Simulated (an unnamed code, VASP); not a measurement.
# TiC in two plane-wave programs, part 2 of 2

Aim: how closely do two programs agree when they are given the same cell, functional and k mesh? The cell is taken from a series of runs on this material, whose earlier steps may have relaxed, scaled, displaced or heated it; both programs get it as it stands.

VASP 6.6.1 and the unnamed code.

So far. Step 5 (VASP: single point, PBEsol, pair 2): The run ends at a pressure of 34.85 GPa.

### Step 6. The unnamed code: single point, PBEsol, pair 2

Level of this step: the unnamed code beside VASP: Kohn-Sham DFT, plane waves, PBEsol (unnamed code).

The same cell, functional, mesh and smearing now go to the unnamed code, which takes its cutoff from its data sets.

The cell is taken from a series of runs on this material, whose earlier steps may have relaxed, scaled, displaced or heated it; both programs get it as it stands.

input.yaml reads:

```yaml
crystal:
  lattice:
    - [0.0, 2.0723682384, 2.0723682384]
    - [2.0723682384, 0.0, 2.0723682384]
    - [2.0723682384, 2.0723682384, 0.0]
  atoms:
    - { symbol: C, position: [0.5, 0.5, 0.5] }
    - { symbol: Ti, position: [0.0, 0.0, 0.0] }
kpoints:
  mp_grid: { grid: [16, 16, 16] }
hamiltonian:
  xc: pbesol
  pseudopotentials: { kind: paw, paw: { folder: soft_1 }, xc_functional: pbe }
scf:
  occupations: { method: methfessel_paxton, width: 0.2 }
output:
  forces: true
  stress: true
  eigenvalues: true
```

On the command line:

```sh
> dft run input.yaml --threads 4 --pin off --max-ram 10240MiB --backend cpu --events-out ev --progress --plain --runs-dir out
```

Numbers of over 12 decimals in the logs are rounded to 6 here.

Log:

```text
[...]
Crystal: 2 atoms, lattice volume = 17.800 Å³
Basis set: ecut = 420 eV, 331 PW (Γ), exchange–correlation on 40×40×40 points (8 copies of the dense FFT grid, shifted against one another)
Bands: 12, of which v1, the nominal top of the filled ones, is band 8 counted from 1 (7 counted from 0)
Symmetry: 48 space group operations
[...]
k-points: 145 of 4096
[...]
--- Band table (eV; the first three rows and the last of 145) ---
  k-point 0: bands = [... 4 lower, 3.9411, 17.5912, 17.5912, 17.5912, 18.7776, 18.7776, 18.7776, 18.9217]
  k-point 1: bands = [... 4 lower, 4.0468, 17.0975, 17.3853, 17.3853, 18.0418, 18.0418, 19.0665, 20.0210]
  k-point 2: bands = [... 4 lower, 4.3560, 16.1360, 16.5323, 16.5323, 18.1147, 18.1147, 19.4781, 21.2610]
  k-point 144: bands = [... 4 lower, 7.0671, 13.4997, 13.4997, 13.8651, 20.1606, 20.1606, 21.1311, 23.1307]
[key lines of the parts left out:]
SCF converged after 7 iterations
Free energy (F): -2722.228260 eV
Fermi energy:    16.892055 eV
P = ⅓ Tr σ = 34.7542 GPa (347.542 kbar)
```

Run time: 0.66 s. Hardware: 4 threads of AMD EPYC 7B13 (Zen 3), shared host; peak memory 0.38 GiB.

The run ends at a pressure of 34.75 GPa.

### Step 7. Side by side

Both answers:

```tsv
quantity	unnamed code	VASP	difference
pressure (GPa)	34.75	34.85	-0.10
```

### Step 8. The unnamed code: single point, PBEsol, pair 3

With cell and atoms fixed, the geometry can't cause a difference; cores, projectors, grids and the points listed under the comparison can. The cell compared in this pair holds 19.38 Å³, against 17.80 Å³ for the pair before.

The cell is taken from a series of runs on this material, whose earlier steps may have relaxed, scaled, displaced or heated it; both programs get it as it stands.

input.yaml, the sections that differ from step 6:

```yaml
crystal:
  lattice:
    - [0.0, 2.1320372243, 2.1320372243]
    - [2.1320372243, 0.0, 2.1320372243]
    - [2.1320372243, 2.1320372243, 0.0]
  atoms:
    - { symbol: C, position: [0.5, 0.5, 0.5] }
    - { symbol: Ti, position: [0.0, 0.0, 0.0] }
# kpoints, hamiltonian, scf, output: as in step 6
```

Log:

```text
[...]
Crystal: 2 atoms, lattice volume = 19.383 Å³
Basis set: ecut = 420 eV, 339 PW (Γ), exchange–correlation on 48×48×48 points (8 copies of the dense FFT grid, shifted against one another)
Bands: 12, of which v1, the nominal top of the filled ones, is band 8 counted from 1 (7 counted from 0)
Symmetry: 48 space group operations
[...]
k-points: 145 of 4096
[...]
--- Band table (eV; the first three rows and the last of 145) ---
  k-point 0: bands = [... 4 lower, 2.7482, 16.0147, 16.0147, 16.0147, 17.1006, 17.1006, 17.1006, 17.1722]
  k-point 1: bands = [... 4 lower, 2.8428, 15.5572, 15.8177, 15.8177, 16.4068, 16.4068, 17.3516, 18.2017]
  k-point 2: bands = [... 4 lower, 3.1205, 14.6515, 15.0272, 15.0272, 16.4763, 16.4763, 17.7066, 19.3282]
  k-point 144: bands = [... 4 lower, 5.7418, 12.0779, 12.0779, 12.5132, 18.2917, 18.2917, 19.1117, 20.9116]
[key lines of the parts left out:]
SCF converged after 7 iterations
Free energy (F): -2722.417972 eV
Fermi energy:    15.324516 eV
P = ⅓ Tr σ = 5.6243 GPa (56.243 kbar)
```

Elapsed: 0.71 s, on 4 threads of AMD EPYC 7B13 (Zen 3), shared host; peak memory 0.39 GiB.

The run ends at a pressure of 5.62 GPa.

### Step 9. VASP: single point, PBEsol, pair 3

The same cell, functional, mesh and smearing now go to VASP, with its own data sets.

INCAR reads:

```
SYSTEM = TiC
PREC = Accurate
ENCUT = 600
EDIFF = 1E-06
NELM = 120
ISMEAR = 1
SIGMA = 0.2
LREAL = .FALSE.
ALGO = Normal
GGA = PS
NBANDS = 14
LASPH = .TRUE.
LORBIT = 11
LWAVE = .FALSE.
LCHARG = .FALSE.
ISIF = 2
GGA_COMPAT = .FALSE.
```

POSCAR reads:

```
TiC
1.0
    0.0000000000      2.1320372243      2.1320372243
    2.1320372243      0.0000000000      2.1320372243
    2.1320372243      2.1320372243      0.0000000000
C Ti
1 1
Direct
    0.5000000000      0.5000000000      0.5000000000
    0.0000000000      0.0000000000      0.0000000000
```

KPOINTS reads:

```
Automatic mesh
0
Gamma
16 16 16
0 0 0
```

The projector-augmented-wave data sets are C and Ti_sv (PBE family, release 64).

On the command line:

```sh
> mpirun -np 1 vasp_std
```

Log:

```text
[... set-up lines as in an earlier step ...]
 entering main loop
       N       E                     dE             d eps       ncg     rms          rms(c)
DAV:   1     0.127946136422E+03    0.12795E+03   -0.88745E+03  4060   0.153E+03
DAV:   2    -0.162828192684E+02   -0.14423E+03   -0.13606E+03  4300   0.372E+02
DAV:   3    -0.247644652789E+02   -0.84816E+01   -0.83122E+01  5494   0.864E+01
DAV:   4    -0.250896119653E+02   -0.32515E+00   -0.32489E+00  4976   0.153E+01
[...]
DAV:  12    -0.197942521112E+02    0.17248E-04   -0.32903E-04  4582   0.246E-01    0.181E-02
DAV:  13    -0.197942446975E+02    0.74137E-05   -0.13809E-05  5778   0.488E-02    0.452E-03
DAV:  14    -0.197942441639E+02    0.53359E-06   -0.39879E-07  2984   0.110E-02
   1 F= -.19794244E+02 E0= -.19794120E+02  d E =-.371720E-03
```

OUTCAR, selected parts (step 9):

```text
  Total        0.7074155      0.7074155      0.7074155      0.0000000      0.0000000      0.0000000
  in kB       58.4750759     58.4750759     58.4750759      0.0000000      0.0000000      0.0000000
  external PRESSURE =      58.4750759 kB  Pullay stress =       0.0000000 kB

 POSITION                                       TOTAL-FORCE (eV/Angst)
 -----------------------------------------------------------------------------------
      2.13204      2.13204      2.13204         0.000000      0.000000     -0.000000
      0.00000      0.00000      0.00000        -0.000000     -0.000000      0.000000
 -----------------------------------------------------------------------------------
    total drift:                                0.000000     -0.000000     -0.000000

  FREE ENERGIE OF THE ION-ELECTRON SYSTEM (eV)
  ---------------------------------------------------
  free  energy   TOTEN  =       -19.7942441639 eV

  energy  without entropy=      -19.7938724436  energy(sigma->0) =      -19.79412026

[... 1 part as in an earlier step ...]

[... 2 further parts left out ...]
[key lines of the parts left out:]
E-fermi :   9.8545
```

The run ends at a pressure of 5.85 GPa.

### Step 10. Side by side

Compared:

```tsv
quantity	unnamed code	VASP	difference
pressure (GPa)	5.62	5.85	-0.22
```

### Step 11. Summary of results

* difference in pressure (single point, PBEsol, pair 1): -0.14 GPa
* difference in pressure (single point, PBEsol, pair 2): -0.097 GPa
* difference in pressure (single point, PBEsol, pair 3): -0.22 GPa

**Reading.** The difference in pressure is -0.22 GPa (single point, PBEsol, pair 3), within the 1 GPa picked in this series as the mark of a large difference. 2 further pairs of this series are not shown here. How closely two codes agree says nothing of how well the functional describes the real material.

[Lines on the potential files, build, host, timing and source positions are cut from VASP's logs without a mark.]

[Logs are printed without paths, hosts, clocks, repeated set-up lines and the standing remarks that a program may print on its own settings, such as how far it seeks lower states.]

[Hosts, paths, dates, database ids (printed as entryN), source tags and the programs' standing remarks are cut or masked in the printed files.]

[VASP runs that did not converge can be left out without a line of their own.]
